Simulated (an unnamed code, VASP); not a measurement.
## Al2O3 (amorphous Al2O3): VASP beside the unnamed code

Aim: how closely do two programs agree when they are given the same cell, functional and k mesh? Of the first pair: The structure shown is the start of the unnamed-code relaxation below; VASP solves that cell, so the two are compared at the walk's first step.

Method: plane waves, with VASP 6.6.1 beside it; PBE, in the unnamed code.

### 1. Starting point

The cell holds 155 atoms: 62 Al and 93 O. Its edges and angles: a = 12.482 Å, b = 12.482 Å, c = 12.482 Å, α = 90.0°, β = 90.0°, γ = 90.0°. As first built, before any earlier steps moved the atoms or strained the cell (in the runner's words): 155 atoms (62 Al, 93 O) placed at random at 2.7 g/cm^3, melted at 5000 K for 10 ps at fixed volume with the Morse and Coulomb pair potential with partial charges (Pedone, Malavasi, Menziani, Cormack and Segre, J. Phys. Chem. B 110, 11780 (2006)). Quenched from 5000 K to 300 K at 20 K/ps and fixed volume, held 5 ps, then minimised at fixed cell.

### 2. The unnamed code: relaxation, PBE

The unnamed code runs on its default PAW (the set named soft_2) files.

The two programs are compared at the cell with which this relaxation starts, whose forces are those of its first step.

Contents of input.yaml:

```yaml
crystal:
  lattice:
    - [12.4819, 0.0, 0.0]
    - [0.0, 12.4819, 0.0]
    - [0.0, 0.0, 12.4819]
  atoms:
    - { symbol: Al, position: [0.30669, 0.67141, 0.01968] }
    - { symbol: Al, position: [0.86345, 0.92857, 0.45912] }
    - { symbol: Al, position: [0.18981, 0.59319, 0.81292] }
    - { symbol: Al, position: [0.43655, 0.87144, 0.52953] }
    - { symbol: Al, position: [0.02913, 0.76076, 0.6926] }
    - { symbol: Al, position: [0.56347, 0.35111, 0.94566] }
    - { symbol: Al, position: [0.94434, 0.85261, 0.90468] }
    - { symbol: Al, position: [0.05765, 0.57047, 0.47701] }
    - { symbol: Al, position: [0.26615, 0.26121, 0.42547] }
    - { symbol: Al, position: [0.82457, 0.21731, 0.2295] }
    - { symbol: Al, position: [0.42873, 0.92094, 0.26886] }
    - { symbol: Al, position: [0.62018, 0.69063, 0.55753] }
    - { symbol: Al, position: [0.19181, 0.05155, 0.17968] }
    - { symbol: Al, position: [0.20817, 0.21895, 0.97682] }
    - { symbol: Al, position: [0.45393, 0.44377, 0.50152] }
    - { symbol: Al, position: [0.07127, 0.30999, 0.56341] }
    - { symbol: Al, position: [0.32226, 0.01003, 0.96869] }
    - { symbol: Al, position: [0.94127, 0.01663, 0.16559] }
    - { symbol: Al, position: [0.19588, 0.86483, 0.53006] }
    - { symbol: Al, position: [0.79574, 0.88213, 0.72369] }
    - { symbol: Al, position: [0.60588, 0.53106, 0.34182] }
    - { symbol: Al, position: [0.59249, 0.73239, 0.77927] }
    - { symbol: Al, position: [0.63615, 0.30761, 0.35177] }
    - { symbol: Al, position: [0.40143, 0.6582, 0.24762] }
    - { symbol: Al, position: [0.73916, 0.9342, 0.03046] }
    - { symbol: Al, position: [0.27901, 0.02286, 0.39339] }
    - { symbol: Al, position: [0.04146, 0.16798, 0.76704] }
    - { symbol: Al, position: [0.46888, 0.20494, 0.47614] }
    - { symbol: Al, position: [0.08983, 0.42347, 0.28892] }
    - { symbol: Al, position: [0.23227, 0.11591, 0.61948] }
[... 119 atom lines left out ...]
    - { symbol: O, position: [0.81712, 0.40729, 0.49408] }
    - { symbol: O, position: [0.6978, 0.38048, 0.91464] }
    - { symbol: O, position: [0.59952, 0.36525, 0.23433] }
    - { symbol: O, position: [0.08033, 0.5064, 0.80143] }
    - { symbol: O, position: [0.73971, 0.59828, 0.57925] }
    - { symbol: O, position: [0.32926, 0.15366, 0.93351] }
kpoints:
  mp_grid: { grid: [1, 1, 1] }
hamiltonian:
  xc: pbe
scf:
  occupations: { method: fixed }
output:
  forces: true
relax:
  f_tol: 0.05
  max_steps: 120
```

Command:

```bash
dft run input.yaml --threads 4 --pin off --max-ram 8192MiB --backend cpu --events-out ev --progress --plain --runs-dir out
```

Numbers of over 12 decimals in the logs are rounded to 6 here.

What it wrote:

```text
Engine: dft, aarch64-unknown-linux-gnu
Pseudopotentials: kind: paw
Pseudopotential: Al, paw, valence charge 3, recommended cutoff 420 eV (normal), Al.paw
Pseudopotential: O, paw, valence charge 6, recommended cutoff 420 eV (normal), O.paw
Functional definition: PBE
  parameter kappa = 0.804
  parameter beta = 0.066725
  exchange = pbe_x(kappa = kappa, mu = beta*pi^2/3)
  correlation = pbe_c(beta = beta)
Crystal: 155 atoms, lattice volume = 1944.653 Å³
Basis set: ecut = 420 eV, 38089 PW (Γ), exchange–correlation on 180×180×180 points (8 copies of the dense FFT grid, shifted against one another)
Bands: 527, of which v1, the nominal top of the filled ones, is band 372 counted from 1 (371 counted from 0)
Symmetry: 1 space group operations
Space group: P1 (ITA 1), of the structure as read, at distance tolerance 1.2e-4 Å
k-points: 1
Non-local potential: Al, projectors of the file, l = 0: 2, l = 1: 2, l = 2: 1
Non-local potential: O, projectors of the file, l = 0: 2, l = 1: 2, l = 2: 1
PAW form: soft (Blöchl's): semilocal exchange-correlation on the pseudo side does not see the compensation charge
PAW one-centre angular grid: Al, 110 points (default); XC on 64 Gauss nodes
PAW one-centre angular grid: O, 110 points (default); XC on 64 Gauss nodes
Initial density: superposition of atomic densities (neutral atoms: chi_scale 0, normalization atom), corrected by the library's trained network
Initial wavefunctions: pseudopotential atomic-orbital guess
Functional: x = pbe(κ = 0.804, μ = 0.219515), c = pbe(β = 0.066725)
SCF iter   1: F=—  HF=-86304.303664 eV  |F-HF|=—  |Δ(HF+E_count)|=         —  Δρ=2.39e-3  dr2=2.48e-1  ethr=1.77e-3  ⟨swp⟩=5.0  Hψ=1684  notcnv=0  defer=150
preconditioner: auto → Resta (q_TF=auto, 2.325 Å⁻¹)  ε∞=3.2  [insulator: Δε(μ)=3.079 eV  Ē_g=15.335 eV  n_scr=436 (ndim 8)  ℏωp=23.0 eV  f_vac=0.088  ε∞_Penn≈3.2]
SCF iter   2: F=—  HF=-86304.265683 eV  |F-HF|=—  |Δ(HF+E_count)|=   3.80e-2  Δρ=1.37e-3  dr2=6.28e-2  ethr=3.34e-5  ⟨swp⟩=3.0  Hψ=820  notcnv=0  defer=153
SCF iter   3: F=—  HF=-86304.260375 eV  |F-HF|=—  |Δ(HF+E_count)|=   5.31e-3  Δρ=6.65e-4  dr2=1.81e-2  ethr=8.44e-6  ⟨swp⟩=3.0  Hψ=669  notcnv=0  defer=114
automatic band count: iteration 3 solves 488 bands in place of 527: the levels show a gap, and the empty bands left out lie too high to hold charge; the band table lists the bands solved (type scf.n_extra_bands for more)
SCF iter   4: F=—  HF=-86304.260477 eV  |F-HF|=—  |Δ(HF+E_count)|=   1.01e-4  Δρ=2.23e-4  dr2=1.20e-3  ethr=2.43e-6  ⟨swp⟩=2.0  Hψ=640  notcnv=0  defer=114
SCF iter   5: F=—  HF=-86304.260515 eV  |F-HF|=—  |Δ(HF+E_count)|=   3.87e-5  Δρ=1.60e-4  dr2=4.09e-4  ethr=1.62e-7  ⟨swp⟩=2.0  Hψ=700  notcnv=0  defer=114
SCF iter   6: F=-86304.260467 eV  HF=-86304.260465 eV  |F-HF|=1.90e-6  |Δ(HF+E_count)|=   5.03e-5  Δρ=3.79e-5  dr2=3.41e-5  ethr=8.40e-9  ⟨swp⟩=3.0  Hψ=1565  notcnv=0
SCF 1 converged in 6 iterations: F = -86304.260467 eV  dr2 = 3.41e-5
  greatest PAW one-centre occupation: 0.863 electrons in one spin orbital (limit 2), on the O atom at site 130 (counted from 0), in its partial waves of l = 0
relax step   1: F+E_penalty+E_count = -86304.26046673 eV  Δ(F+E_penalty+E_count) = +0.000e0 eV  max|allowed force component| = 1.307e0 eV/Å  Δτ_max = 0.0000 Å  (6 SCF iters, dr2 threshold 6.25e-5 eV, accepted)
Initial density: handed on by an earlier stage of this run
Initial wavefunctions: those handed on with the density
iter 1 solved again at ethr=4.46e-5 eV; its pass at ethr=3.10e-3 eV (dr2=3.32e-1 eV) is discarded
SCF iter   1: F=—  HF=-86305.578541 eV  |F-HF|=—  |Δ(HF+E_count)|=         —  Δρ=3.83e-3  dr2=3.36e-1  ethr=4.46e-5  ⟨swp⟩=2.0  Hψ=1434  notcnv=0  defer=114
automatic band count: iteration 1 solves 488 bands in place of 527: the levels show a gap, and the empty bands left out lie too high to hold charge; the band table lists the bands solved (type scf.n_extra_bands for more)
preconditioner: auto → Resta (q_TF=auto, 2.325 Å⁻¹)  ε∞=3.5  [insulator: Δε(μ)=2.947 eV  Ē_g=14.587 eV  n_scr=436 (ndim 8)  ℏωp=23.0 eV  f_vac=0.087  ε∞_Penn≈3.5]
SCF iter   2: F=—  HF=-86305.492333 eV  |F-HF|=—  |Δ(HF+E_count)|=   8.62e-2  Δρ=1.94e-3  dr2=8.75e-2  ethr=4.46e-5  ⟨swp⟩=3.0  Hψ=686  notcnv=0  defer=114
SCF iter   3: F=—  HF=-86305.472988 eV  |F-HF|=—  |Δ(HF+E_count)|=   1.93e-2  Δρ=8.46e-4  dr2=1.13e-2  ethr=1.18e-5  ⟨swp⟩=3.0  Hψ=766  notcnv=0  defer=114
SCF iter   4: F=—  HF=-86305.470521 eV  |F-HF|=—  |Δ(HF+E_count)|=   2.47e-3  Δρ=2.02e-4  dr2=7.62e-4  ethr=1.52e-6  ⟨swp⟩=2.0  Hψ=699  notcnv=0  defer=114
SCF iter   5: F=—  HF=-86305.470603 eV  |F-HF|=—  |Δ(HF+E_count)|=   8.21e-5  Δρ=7.70e-5  dr2=1.03e-4  ethr=1.02e-7  ⟨swp⟩=2.0  Hψ=684  notcnv=0  defer=114
SCF iter   6: F=-86305.470608 eV  HF=-86305.470605 eV  |F-HF|=2.79e-6  |Δ(HF+E_count)|=   2.25e-6  Δρ=2.81e-5  dr2=1.50e-5  ethr=1.34e-8  ⟨swp⟩=2.0  Hψ=1560  notcnv=0
[...]
- { symbol: Al, position: [0.768337, 0.465736, 0.620519] }
    - { symbol: Al, position: [0.669031, 0.823678, 0.410304] }
    - { symbol: Al, position: [0.187984, 0.643792, 0.257991] }
    - { symbol: Al, position: [0.651056, 0.089667, 0.849304] }
    - { symbol: Al, position: [0.855853, 0.668312, 0.526078] }
    - { symbol: Al, position: [-0.00380766, 0.999717, 0.624214] }
    - { symbol: Al, position: [0.605952, 0.777755, 0.170734] }
    - { symbol: Al, position: [0.817904, 0.376457, 0.00652164] }
    - { symbol: Al, position: [0.072946, 0.033198, 0.963962] }
    - { symbol: Al, position: [0.544395, 0.329630, 0.688731] }
    - { symbol: Al, position: [0.415815, 0.569362, 0.659536] }
    - { symbol: Al, position: [0.069161, 0.862053, 0.295048] }
    - { symbol: Al, position: [0.243550, 0.324736, 0.185831] }
    - { symbol: Al, position: [0.491564, 0.837154, 0.985531] }
    - { symbol: O, position: [0.054050, 0.575513, 0.059651] }
    - { symbol: O, position: [0.119693, 0.553902, 0.343716] }
    - { symbol: O, position: [0.558411, 0.973617, 0.253905] }
    - { symbol: O, position: [0.446070, 0.953943, 0.642470] }
    - { symbol: O, position: [0.900542, 0.346073, 0.891837] }
    - { symbol: O, position: [0.729644, 0.200410, 0.793411] }
    - { symbol: O, position: [0.771322, 0.275577, 0.355139] }
    - { symbol: O, position: [0.572852, 0.829599, 0.514169] }
    - { symbol: O, position: [0.325087, 0.787802, 0.549498] }
    - { symbol: O, position: [0.382302, 0.561956, 0.513817] }
    - { symbol: O, position: [0.292171, 0.633936, 0.154306] }
    - { symbol: O, position: [0.927724, 0.090795, 0.734029] }
    - { symbol: O, position: [0.800786, 0.262479, 0.095902] }
    - { symbol: O, position: [0.646517, 0.645049, 0.120838] }
    - { symbol: O, position: [0.713165, 0.00493284, 0.750761] }
    - { symbol: O, position: [0.495346, 0.302251, 0.824884] }
    - { symbol: O, position: [0.243711, 0.566393, 0.947582] }
    - { symbol: O, position: [0.807447, 0.888188, 0.900711] }
    - { symbol: O, position: [0.109117, 0.083537, 0.670427] }
    - { symbol: O, position: [0.304184, 0.585843, 0.733140] }
    - { symbol: O, position: [0.399052, 0.922542, 0.400367] }
    - { symbol: O, position: [0.820538, 0.492829, 0.075979] }
    - { symbol: O, position: [0.068883, 0.975660, 0.208080] }
    - { symbol: O, position: [0.862644, 0.431190, 0.718752] }
[...]
- { symbol: O, position: [0.452974, 0.696350, 0.017675] }
    - { symbol: O, position: [0.304060, 0.676650, 0.342241] }
    - { symbol: O, position: [0.818946, 0.410806, 0.497692] }
    - { symbol: O, position: [0.700121, 0.381305, 0.918344] }
    - { symbol: O, position: [0.604211, 0.356668, 0.223187] }
    - { symbol: O, position: [0.077678, 0.509144, 0.812791] }
    - { symbol: O, position: [0.745174, 0.601979, 0.589596] }
    - { symbol: O, position: [0.329052, 0.155596, 0.939620] }
```

The job ended after 2.8 min (4 threads of Arm Neoverse V2, shared host; peak memory 2.5 GiB).

In the SCF lines HF is the Harris–Foulkes energy and dr2 the Hartree energy of the density residual, in eV; the loop may stop once dr2 is under the threshold and the program's other checks hold. Hψ counts applications of the Hamiltonian.

### 3. VASP: single point, PBE, start cell, pair 1

The same cell, functional and mesh now go to VASP, with its own data sets.

Lines of VASP's logs that name or quote its potential files are left out.

Contents of INCAR:

```
SYSTEM = Al2O3
PREC = Accurate
ENCUT = 520
EDIFF = 1E-06
NELM = 120
ISMEAR = 0
SIGMA = 0.01
LREAL = Auto
ALGO = Normal
GGA = PE
NBANDS = 480
LORBIT = 11
LWAVE = .FALSE.
LCHARG = .FALSE.
ISIF = 2
LASPH = .TRUE.
GGA_COMPAT = .FALSE.
EFERMI = MIDGAP
```

Contents of POSCAR:

```
Al2O3
1.0
   12.4819000000      0.0000000000      0.0000000000
    0.0000000000     12.4819000000      0.0000000000
    0.0000000000      0.0000000000     12.4819000000
Al O
62 93
Direct
    0.3066920901      0.6714122049      0.0196764916
    0.8634502760      0.9285685673      0.4591208069
    0.1898108461      0.5931869347      0.8129211098
    0.4365521275      0.8714378420      0.5295267547
    0.0291301805      0.7607575770      0.6926028890
    0.5634719073      0.3511084050      0.9456573118
    0.9443434093      0.8526105801      0.9046779737
    0.0576514793      0.5704660348      0.4770107115
    0.2661533901      0.2612102324      0.4254720836
    0.8245699773      0.2173066600      0.2295003165
    0.4287328051      0.9209415233      0.2688613112
    0.6201780178      0.6906320352      0.5575272995
    0.1918137463      0.0515466395      0.1796761711
    0.2081734351      0.2189490382      0.9768224389
    0.4539292896      0.4437705798      0.5015181984
    0.0712712007      0.3099928697      0.5634078145
    0.3222586305      0.0100305242      0.9686906641
    0.9412669546      0.0166320833      0.1655917769
    0.1958836395      0.8648282713      0.5300635320
    0.7957362261      0.8821333291      0.7236879001
    0.6058773103      0.5310569705      0.3418229596
    0.5924899254      0.7323884985      0.7792723864
    0.6361531498      0.3076134242      0.3517733678
    0.4014292696      0.6582010752      0.2476225575
    0.7391583012      0.9342007226      0.0304601062
    0.2790120094      0.0228570971      0.3933936340
    0.0414600341      0.1679792339      0.7670386720
    0.4688789367      0.2049367484      0.4761374470
    0.0898260681      0.4234691834      0.2889223596
    0.2322723303      0.1159118403      0.6194810085
[... 119 atom lines left out ...]
    0.8171191886      0.4072937614      0.4940834328
    0.6978024179      0.3804789335      0.9146363935
    0.5995160993      0.3652488804      0.2343313117
    0.0803323212      0.5063972632      0.8014324742
    0.7397111017      0.5982823128      0.5792467493
    0.3292607696      0.1536625033      0.9335117250
```

Contents of KPOINTS:

```
Automatic mesh
0
Gamma
1 1 1
0 0 0
```

The projector-augmented-wave data sets are Al and O (PBE family, release 64).

Command:

```bash
export OMP_NUM_THREADS=3
mpirun -np 1 vasp_gam
```

What it wrote:

```text
[banner, memory and clock lines left out]
running    1 mpi-ranks, on    1 nodes
[...]
Offloading initialized ...    1 GPUs detected
[...]
LDA part: xc-table for (Slater+PW92), standard interpolation
 POSCAR, INCAR and KPOINTS ok, starting setup
[...]
entering main loop
       N       E                     dE             d eps       ncg     rms          rms(c)
DAV:   1     0.640478537741E+04    0.64048E+04   -0.42768E+05   976   0.150E+03
DAV:   2    -0.697436759071E+03   -0.71022E+04   -0.68638E+04  1184   0.357E+02
DAV:   3    -0.130200605079E+04   -0.60457E+03   -0.60032E+03  1136   0.110E+02
DAV:   4    -0.131400283647E+04   -0.11997E+02   -0.11947E+02  1136   0.170E+01
[...]
DAV:  17    -0.113481255290E+04   -0.14630E-05   -0.82478E-05  1160   0.174E-02    0.100E-02
DAV:  18    -0.113481255316E+04   -0.25797E-06   -0.12360E-05  1128   0.612E-03    0.680E-03
DAV:  19    -0.113481255232E+04    0.83939E-06   -0.20761E-06   816   0.481E-03
   1 F= -.11348126E+04 E0= -.11348126E+04  d E =0.000000E+00
```

Parts of OUTCAR (step 3):

```text
  Total        8.4338847     24.9690634     23.1927152      6.6184895     -0.5838889     -7.9346538
  in kB        6.9485813     20.5717263     19.1082133      5.4528979     -0.4810594     -6.5372707
  external PRESSURE =      15.5428403 kB  Pullay stress =       0.0000000 kB

  FREE ENERGIE OF THE ION-ELECTRON SYSTEM (eV)
  ---------------------------------------------------
  free  energy   TOTEN  =     -1134.8125523161 eV

  energy  without entropy=    -1134.8125523161  energy(sigma->0) =    -1134.81255232

[... 3 further parts left out ...]
[key lines of the parts left out:]
E-fermi :   4.5814
```

The run ends at a pressure of 1.55 GPa, with forces up to 1.4 eV/Å.

[end of part 1 of 2]

[Lines on the potential files, build, host, timing and source positions are cut from VASP's logs without a mark.]

[Logs are printed without paths, hosts, clocks, repeated set-up lines and the standing remarks that a program may print on its own settings, such as how far it seeks lower states.]

[Hosts, paths, dates, database ids (printed as entryN), source tags and the programs' standing remarks are cut or masked in the printed files.]

[VASP runs that did not converge can be left out without a line of their own.]
